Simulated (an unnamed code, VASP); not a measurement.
# SiC159 (undercooled, nearly rigid carbon at 4800 K): VASP beside the unnamed code

Wanted: the spread between two codes on one cell, functional and k mesh. Of the first pair: The structure shown is the start of the unnamed-code relaxation below; VASP solves that cell, so the two are compared at the walk's first step.

Main program and level: unnamed code; plane waves, with VASP 6.6.1 beside it; PBE.

### Step 1. The structure

The cell holds 160 atoms: 159 C and 1 Si. Cell: a = 12.112 Å, b = 12.112 Å, c = 12.112 Å, α = 90.0°, β = 90.0°, γ = 90.0°. It derives from C (undercooled, nearly rigid carbon at 4800 K). As first built, before any earlier steps moved the atoms or strained the cell (in the runner's words): 160 atoms (160 C) placed at random at 1.8 g/cm^3, melted at 5500 K for 10 ps at fixed volume with the LCBOP (Los and Fasolino, Phys. Rev. B 68, 024107 (2003)). Snapshot at the end of a hold of 5 ps at 4800 K and fixed volume. Nearest the centre at fractional (0.468, 0.765, 0.688): Si160 at 0.00 Å, C129 at 1.35 Å, C103 at 1.37 Å, C35 at 2.33 Å, C137 at 2.33 Å, C100 at 2.37 Å, C77 at 2.41 Å, C33 at 2.66 Å.

### Step 2. The unnamed code: relaxation, PBE

The unnamed code runs on its default PAW (the set named soft_2) files.

The two programs are compared at the cell with which this relaxation starts, whose forces are those of its first step.

input.yaml

```yaml
crystal:
  lattice:
    - [12.1119, 0.0, 0.0]
    - [0.0, 12.1119, 0.0]
    - [0.0, 0.0, 12.1119]
  atoms:
    - { symbol: C, position: [0.63714, 0.89831, 0.48642] }
    - { symbol: C, position: [0.85764, 0.63343, 0.80622] }
[... 5 atom lines left out ...]
    - { symbol: C, position: [0.50548, 0.42884, 0.68384] }
[... 2 atom lines left out ...]
    - { symbol: C, position: [0.81838, 0.74797, 0.83332] }
[... 2 atom lines left out ...]
    - { symbol: C, position: [0.24913, 0.00483, 0.49152] }
[... 5 atom lines left out ...]
    - { symbol: C, position: [0.32593, 0.99905, 0.83707] }
    - { symbol: C, position: [0.13377, 0.60631, 0.56582] }
[... 6 atom lines left out ...]
    - { symbol: C, position: [0.54424, 0.95207, 0.00399] }
[... 4 atom lines left out ...]
    - { symbol: C, position: [0.27159, 0.86278, 0.68877] }
[... 1 atom line left out ...]
    - { symbol: C, position: [0.49745, 0.7683, 0.49822] }
[... 2 atom lines left out ...]
    - { symbol: C, position: [0.59733, 0.51832, 0.53112] }
[... 4 atom lines left out ...]
    - { symbol: C, position: [0.42621, 0.49816, 0.85807] }
    - { symbol: C, position: [0.26894, 0.93213, 0.41947] }
[... 4 atom lines left out ...]
    - { symbol: C, position: [0.67515, 0.00393, 0.50354] }
[... 3 atom lines left out ...]
    - { symbol: C, position: [0.60789, 0.70505, 0.87973] }
[... 2 atom lines left out ...]
    - { symbol: C, position: [0.36137, 0.71997, 0.05319] }
[... 7 atom lines left out ...]
    - { symbol: C, position: [0.78428, 0.76099, 0.58334] }
[... 10 atom lines left out ...]
    - { symbol: C, position: [0.61394, 0.5895, 0.84509] }
[... 1 atom line left out ...]
    - { symbol: C, position: [0.48805, 0.74314, 0.88431] }
[... 7 atom lines left out ...]
    - { symbol: C, position: [0.18658, 0.93502, 0.6573] }
[... 1 atom line left out ...]
    - { symbol: C, position: [0.58615, 0.52102, 0.65628] }
    - { symbol: C, position: [0.61477, 0.06302, 0.81972] }
[... 4 atom lines left out ...]
    - { symbol: C, position: [0.72167, 0.83266, 0.99333] }
[... 6 atom lines left out ...]
    - { symbol: C, position: [0.3448, 0.88915, 0.77692] }
[... 2 atom lines left out ...]
    - { symbol: C, position: [0.44154, 0.80813, 0.78882] }
[... 5 atom lines left out ...]
    - { symbol: C, position: [0.31247, 0.10609, 0.77962] }
    - { symbol: C, position: [0.77794, 0.6024, 0.71035] }
    - { symbol: C, position: [0.48506, 0.91806, 0.34126] }
[... 9 atom lines left out ...]
    - { symbol: C, position: [0.42867, 0.4071, 0.77529] }
[... 1 atom line left out ...]
    - { symbol: C, position: [0.82494, 0.64106, 0.59912] }
[... 1 atom line left out ...]
    - { symbol: C, position: [0.21537, 0.68492, 0.58692] }
[... 2 atom lines left out ...]
    - { symbol: C, position: [0.35466, 0.57452, 0.9068] }
    - { symbol: C, position: [0.41756, 0.75221, 0.58944] }
[... 1 atom line left out ...]
    - { symbol: C, position: [0.40209, 0.68187, 0.95007] }
[... 4 atom lines left out ...]
    - { symbol: C, position: [0.61454, 0.60035, 0.45399] }
    - { symbol: C, position: [0.29095, 0.75933, 0.61296] }
    - { symbol: C, position: [0.60411, 0.71305, 0.49434] }
[... 3 atom lines left out ...]
    - { symbol: C, position: [0.52397, 0.87087, 0.43796] }
    - { symbol: C, position: [0.83156, 0.84547, 0.6563] }
[... 1 atom line left out ...]
    - { symbol: C, position: [0.6907, 0.79157, 0.51624] }
[... 2 atom lines left out ...]
    - { symbol: C, position: [0.59477, 0.03919, 0.92732] }
[... 4 atom lines left out ...]
    - { symbol: C, position: [0.53988, 0.51346, 0.90721] }
    - { symbol: C, position: [0.30088, 0.99975, 0.95284] }
[... 3 atom lines left out ...]
    - { symbol: C, position: [0.70998, 0.76887, 0.89359] }
    - { symbol: Si, position: [0.4679, 0.76517, 0.68795] }
    - { symbol: C, position: [0.66283, 0.57098, 0.73286] }
kpoints:
  mp_grid: { grid: [1, 1, 1] }
hamiltonian:
  xc: pbe
scf:
  occupations: { method: fermi_dirac, width: 0.025 }
output:
  forces: true
  eigenvalues: true
relax:
  f_tol: 0.05
  max_steps: 90
```

The run is started by

```sh
> dft run input.yaml --threads 4 --pin off --max-ram 8192MiB --backend cpu --events-out ev --progress --plain --runs-dir out
```

Numbers of over 12 decimals in the logs are rounded to 6 here.

Log:

```text
Engine: dft, aarch64-unknown-linux-gnu
Pseudopotentials: kind: paw
Pseudopotential: C, paw, valence charge 4, recommended cutoff 420 eV (normal), C.paw
Pseudopotential: Si, paw, valence charge 4, recommended cutoff 420 eV (normal), Si.paw
Functional definition: PBE
  parameter kappa = 0.804
  parameter beta = 0.066725
  exchange = pbe_x(kappa = kappa, mu = beta*pi^2/3)
  correlation = pbe_c(beta = beta)
Crystal: 160 atoms, lattice volume = 1776.793 Å³
Basis set: ecut = 420 eV, 34697 PW (Γ), exchange–correlation on 162×162×162 points (8 copies of the dense FFT grid, shifted against one another)
Bands: 480, of which v1, the nominal top of the filled ones, is band 320 counted from 1 (319 counted from 0)
Symmetry: 1 space group operations
Space group: P1 (ITA 1), of the structure as read, at distance tolerance 1.2e-4 Å
k-points: 1
Non-local potential: C, projectors of the file, l = 0: 2, l = 1: 2, l = 2: 1
Non-local potential: Si, projectors of the file, l = 0: 2, l = 1: 2, l = 2: 2
PAW form: soft (Blöchl's): semilocal exchange-correlation on the pseudo side does not see the compensation charge
PAW one-centre angular grid: C, 110 points (default); XC on 64 Gauss nodes
PAW one-centre angular grid: Si, 110 points (default); XC on 64 Gauss nodes
Initial density: superposition of atomic densities (neutral atoms: chi_scale 0, normalization atom), corrected by the library's trained network
Initial wavefunctions: pseudopotential atomic-orbital guess
Functional: x = pbe(κ = 0.804, μ = 0.219515), c = pbe(β = 0.066725)
SCF iter   1: F=—  HF=-40374.862066 eV  |F-HF|=—  |Δ(HF+E_count)|=         —  Δρ=1.48e-2  dr2=7.00e0  ethr=1.77e-3  ⟨swp⟩=6.0  Hψ=2116  notcnv=0  defer=100
preconditioner: auto → Resta (q_TF=auto, 2.301 Å⁻¹)  ε∞=3.8  [insulator: Δε(μ)=0.242 eV  Ē_g=13.425 eV  σ=0.025 eV  W_gap=0.98  n_scr=364 (ndim 8)  ℏωp=22.3 eV  f_vac=0.154  D(μ)=1.30/eV (n_scr^D=0)  ε∞_Penn≈3.8]
SCF iter   2: F=—  HF=-40374.007641 eV  |F-HF|=—  |Δ(HF+E_count)|=   8.54e-1  Δρ=8.85e-3  dr2=2.34e0  ethr=1.09e-3  ⟨swp⟩=3.0  Hψ=775  notcnv=0  defer=140
preconditioner: auto → LDOS  [insulator: Δε(μ)=0.151 eV  Ē_g=13.431 eV  σ=0.025 eV  W_gap=0.91  n_scr=364 (ndim 8)  ℏωp=22.3 eV  f_vac=0.154  D(μ)=7.67/eV (n_scr^D=18)  ε∞_Penn≈3.8  β→1.0]
SCF iter   3: F=—  HF=-40373.807650 eV  |F-HF|=—  |Δ(HF+E_count)|=   2.00e-1  Δρ=2.73e-3  dr2=1.80e-1  ethr=3.66e-4  ⟨swp⟩=3.0  Hψ=646  notcnv=0  defer=140
SCF iter   4: F=—  HF=-40373.803111 eV  |F-HF|=—  |Δ(HF+E_count)|=   4.54e-3  Δρ=1.44e-3  dr2=6.58e-2  ethr=2.82e-5  ⟨swp⟩=2.0  Hψ=656  notcnv=0  defer=140
SCF iter   5: F=—  HF=-40373.795160 eV  |F-HF|=—  |Δ(HF+E_count)|=   7.95e-3  Δρ=5.30e-4  dr2=7.99e-3  ethr=1.03e-5  ⟨swp⟩=2.0  Hψ=587  notcnv=0  defer=140
SCF iter   6: F=—  HF=-40373.797772 eV  |F-HF|=—  |Δ(HF+E_count)|=   2.61e-3  Δρ=2.12e-4  dr2=1.25e-3  ethr=1.25e-6  ⟨swp⟩=2.0  Hψ=732  notcnv=0  defer=140
SCF iter   7: F=—  HF=-40373.797764 eV  |F-HF|=—  |Δ(HF+E_count)|=   7.78e-6  Δρ=8.89e-5  dr2=1.59e-4  ethr=1.95e-7  ⟨swp⟩=2.0  Hψ=614  notcnv=0  defer=140
SCF iter   8: F=-40373.797780 eV  HF=-40373.797790 eV  |F-HF|=9.89e-6  |Δ(HF+E_count)|=   2.59e-5  Δρ=3.55e-5  dr2=2.47e-5  ethr=9.77e-9  ⟨swp⟩=17.0  Hψ=3341  notcnv=0
SCF 1 converged in 8 iterations: F = -40373.797780 eV  dr2 = 2.47e-5
  greatest PAW one-centre occupation: 0.832 electrons in one spin orbital (limit 2), on the Si atom at site 158 (counted from 0), in its partial waves of l = 0
relax step   1: F+E_penalty+E_count = -40373.79777991 eV  Δ(F+E_penalty+E_count) = +0.000e0 eV  max|allowed force component| = 2.710e1 eV/Å  Δτ_max = 0.0000 Å  (8 SCF iters, dr2 threshold 6.25e-5 eV, accepted)
Initial density: handed on by an earlier stage of this run
Initial wavefunctions: those handed on with the density
iter 1 solved again at ethr=4.65e-4 eV; its pass at ethr=3.10e-3 eV (dr2=2.98e0 eV) is discarded
SCF iter   1: F=—  HF=-40380.540719 eV  |F-HF|=—  |Δ(HF+E_count)|=         —  Δρ=1.01e-2  dr2=2.89e0  ethr=4.65e-4  ⟨swp⟩=3.0  Hψ=1550  notcnv=0  defer=140
preconditioner: auto → LDOS  [insulator: Δε(μ)=0.168 eV  Ē_g=13.357 eV  σ=0.025 eV  W_gap=0.93  n_scr=364 (ndim 8)  ℏωp=22.3 eV  f_vac=0.152  D(μ)=5.96/eV (n_scr^D=18)  ε∞_Penn≈3.8  β→1.0]
SCF iter   2: F=—  HF=-40380.418058 eV  |F-HF|=—  |Δ(HF+E_count)|=   1.23e-1  Δρ=7.14e-3  dr2=2.35e0  ethr=4.52e-4  ⟨swp⟩=6.0  Hψ=844  notcnv=0  defer=148
SCF iter   3: F=—  HF=-40379.915701 eV  |F-HF|=—  |Δ(HF+E_count)|=   5.02e-1  Δρ=1.17e-3  dr2=4.46e-2  ethr=3.68e-4  ⟨swp⟩=3.0  Hψ=609  notcnv=0  defer=140
SCF iter   4: F=—  HF=-40379.911013 eV  |F-HF|=—  |Δ(HF+E_count)|=   4.69e-3  Δρ=4.76e-4  dr2=5.76e-3  ethr=6.98e-6  ⟨swp⟩=2.0  Hψ=798  notcnv=0  defer=140
SCF iter   5: F=—  HF=-40379.910295 eV  |F-HF|=—  |Δ(HF+E_count)|=   7.19e-4  Δρ=1.50e-4  dr2=5.24e-4  ethr=8.99e-7  ⟨swp⟩=2.0  Hψ=648  notcnv=0  defer=140
[...]
- { symbol: C, position: [0.444936, 0.592256, 0.196139] }
    - { symbol: C, position: [0.229335, 0.090443, 0.563601] }
    - { symbol: C, position: [0.361124, 0.721583, 0.054998] }
    - { symbol: C, position: [0.486670, 0.390260, 0.087927] }
    - { symbol: C, position: [0.727865, 0.861734, 0.227192] }
    - { symbol: C, position: [0.022663, 0.644077, 0.513518] }
    - { symbol: C, position: [0.053143, 0.836534, 0.535143] }
    - { symbol: C, position: [0.117364, 0.357029, 0.156860] }
    - { symbol: C, position: [0.164430, 0.455673, 0.109542] }
    - { symbol: C, position: [0.752021, 0.739055, 0.208952] }
    - { symbol: C, position: [0.782317, 0.763320, 0.588447] }
    - { symbol: C, position: [0.529138, 0.412608, 0.212453] }
    - { symbol: C, position: [0.188485, 0.799999, 0.290622] }
    - { symbol: C, position: [0.860645, 0.750607, 0.129816] }
    - { symbol: C, position: [0.988633, 0.421199, 0.432428] }
    - { symbol: C, position: [0.045084, 0.017172, 0.645519] }
    - { symbol: C, position: [0.386065, 0.893999, 0.261868] }
    - { symbol: C, position: [0.182738, 0.394342, 0.575069] }
    - { symbol: C, position: [0.076551, 0.746867, 0.110668] }
    - { symbol: C, position: [0.639066, 0.893805, 0.050648] }
    - { symbol: C, position: [0.289580, 0.827120, 0.086889] }
    - { symbol: C, position: [0.622211, 0.581669, 0.851204] }
    - { symbol: C, position: [0.234003, 0.898179, 0.991489] }
    - { symbol: C, position: [0.491429, 0.737738, 0.881744] }
[...]
- { symbol: C, position: [0.870521, 0.156769, 0.452240] }
    - { symbol: C, position: [0.539762, 0.510128, 0.908390] }
    - { symbol: C, position: [0.303903, 0.991928, 0.943589] }
    - { symbol: C, position: [0.527611, 0.458411, 0.00707391] }
    - { symbol: C, position: [0.282340, 0.866336, 0.328065] }
    - { symbol: C, position: [0.165998, 0.224220, 0.836115] }
    - { symbol: C, position: [0.714810, 0.767247, 0.893320] }
    - { symbol: Si, position: [0.506946, 0.691575, 0.656896] }
    - { symbol: C, position: [0.667682, 0.563473, 0.737897] }
```

It took 6.8 min on 4 threads of Arm Neoverse V2, shared host; peak memory 2.5 GiB.

The column dr2 measures how far the density is from self-consistency, as an energy; F and HF (Harris–Foulkes) agree once it is small.

### Step 3. VASP: single point, PBE, start cell, pair 1

The same cell, functional, mesh and smearing now go to VASP, with its own data sets.

Lines of VASP's logs that name or quote its potential files are left out.

INCAR

```
SYSTEM = SiC159
PREC = Accurate
ENCUT = 520
EDIFF = 1E-06
NELM = 120
ISMEAR = -1
SIGMA = 0.025
LREAL = Auto
ALGO = Normal
GGA = PE
NBANDS = 432
LORBIT = 11
LWAVE = .FALSE.
LCHARG = .FALSE.
ISIF = 2
LASPH = .TRUE.
GGA_COMPAT = .FALSE.
EFERMI = MIDGAP
```

POSCAR

```
SiC159
1.0
   12.1119000000      0.0000000000      0.0000000000
    0.0000000000     12.1119000000      0.0000000000
    0.0000000000      0.0000000000     12.1119000000
C Si
159 1
Direct
    0.6371419843      0.8983066241      0.4864224440
    0.8576358788      0.6334266300      0.8062236313
[... 5 atom lines left out ...]
    0.5054780835      0.4288427084      0.6838398600
[... 2 atom lines left out ...]
    0.8183769681      0.7479668756      0.8333209488
[... 2 atom lines left out ...]
    0.2491268917      0.0048299606      0.4915166076
[... 5 atom lines left out ...]
    0.3259273937      0.9990505206      0.8370693285
    0.1337692682      0.6063127998      0.5658236941
[... 6 atom lines left out ...]
    0.5442416136      0.9520719293      0.0039878136
[... 4 atom lines left out ...]
    0.2715924009      0.8627795804      0.6887688967
[... 1 atom line left out ...]
    0.4974529182      0.7683022482      0.4982207581
[... 2 atom lines left out ...]
    0.5973298987      0.5183166968      0.5311222847
[... 4 atom lines left out ...]
    0.4262089350      0.4981629637      0.8580734649
    0.2689421148      0.9321328611      0.4194717592
[... 4 atom lines left out ...]
    0.6751459309      0.0039300192      0.5035378429
[... 3 atom lines left out ...]
    0.6078897613      0.7050504050      0.8797298525
[... 2 atom lines left out ...]
    0.3613718739      0.7199696167      0.0531873612
[... 7 atom lines left out ...]
    0.7842782718      0.7609871284      0.5833436538
[... 10 atom lines left out ...]
    0.6139416607      0.5895028856      0.8450862375
[... 1 atom line left out ...]
    0.4880489436      0.7431369149      0.8843121228
[... 7 atom lines left out ...]
    0.1865768377      0.9350225811      0.6573039738
[... 1 atom line left out ...]
    0.5861508104      0.5210165209      0.6562801873
    0.6147672950      0.0630206656      0.8197227520
[... 4 atom lines left out ...]
    0.7216704233      0.8326604414      0.9933288749
[... 6 atom lines left out ...]
    0.3448013937      0.8891503397      0.7769218702
[... 2 atom lines left out ...]
    0.4415409638      0.8081308465      0.7888192604
[... 5 atom lines left out ...]
    0.3124695547      0.1060940067      0.7796216944
    0.7779374004      0.6023992933      0.7103509771
    0.4850601475      0.9180640527      0.3412594226
[... 9 atom lines left out ...]
    0.4286693252      0.4071037575      0.7752871143
[... 1 atom line left out ...]
    0.8249407607      0.6410637472      0.5991215251
[... 1 atom line left out ...]
    0.2153667055      0.6849214409      0.5869186503
[... 2 atom lines left out ...]
    0.3546594671      0.5745176232      0.9068024009
    0.4175562876      0.7522106358      0.5894368348
[... 1 atom line left out ...]
    0.4020921573      0.6818665940      0.9500738943
[... 4 atom lines left out ...]
    0.6145361174      0.6003517202      0.4539915290
    0.2909535250      0.7593276034      0.6129591559
    0.6041083562      0.7130508013      0.4943402769
[... 3 atom lines left out ...]
    0.5239722917      0.8708707965      0.4379577110
    0.8315623478      0.8454660293      0.6562966999
[... 1 atom line left out ...]
    0.6907008810      0.7915686226      0.5162360984
[... 2 atom lines left out ...]
    0.5947704324      0.0391928599      0.9273194131
[... 4 atom lines left out ...]
    0.5398822645      0.5134619672      0.9072069617
    0.3008776493      0.9997523097      0.9528397692
[... 3 atom lines left out ...]
    0.7099794417      0.7688719359      0.8935922522
    0.6628274672      0.5709839084      0.7328577680
    0.4679034668      0.7651730942      0.6879515188
```

KPOINTS

```
Automatic mesh
0
Gamma
1 1 1
0 0 0
```

The projector-augmented-wave data sets are C and Si (PBE family, release 64).

The run is started by

```sh
> export OMP_NUM_THREADS=3
> mpirun -np 1 vasp_gam
```

Log:

```text
[banner, memory and clock lines left out]
running    1 mpi-ranks, on    1 nodes
[...]
Offloading initialized ...    1 GPUs detected
[...]
LDA part: xc-table for (Slater+PW92), standard interpolation
 POSCAR, INCAR and KPOINTS ok, starting setup
[...]
entering main loop
       N       E                     dE             d eps       ncg     rms          rms(c)
DAV:   1     0.460065698701E+04    0.46007E+04   -0.35795E+05   864   0.143E+03
DAV:   2    -0.909220717810E+03   -0.55099E+04   -0.52142E+04  1096   0.328E+02
DAV:   3    -0.137807022686E+04   -0.46885E+03   -0.45367E+03  1032   0.955E+01
DAV:   4    -0.139416934904E+04   -0.16099E+02   -0.15957E+02  1080   0.187E+01
[...]
DAV:  19    -0.131093352215E+04    0.92856E-05   -0.10161E-05   912   0.585E-03    0.463E-03
DAV:  20    -0.131093351976E+04    0.23865E-05   -0.27440E-06   784   0.282E-03    0.235E-03
DAV:  21    -0.131093351941E+04    0.35018E-06   -0.61978E-07   608   0.147E-03
   1 F= -.13109335E+04 E0= -.13109267E+04  d E =-.135862E-01
```

OUTCAR, selected parts (step 3):

```text
  FREE ENERGIE OF THE ION-ELECTRON SYSTEM (eV)
  ---------------------------------------------------
  free  energy   TOTEN  =     -1310.9335194102 eV

  energy  without entropy=    -1310.9199332352  energy(sigma->0) =    -1310.92672632
```

The run ends at a pressure of -7.14 GPa, with forces up to 30 eV/Å.

(Continued in part 2 of 2.)

[Lines on the potential files, build, host, timing and source positions are cut from VASP's logs without a mark.]

[Logs are printed without paths, hosts, clocks, repeated set-up lines and the standing remarks that a program may print on its own settings, such as how far it seeks lower states.]

[Hosts, paths, dates, database ids (printed as entryN), source tags and the programs' standing remarks are cut or masked in the printed files.]

[VASP runs that did not converge can be left out without a line of their own.]
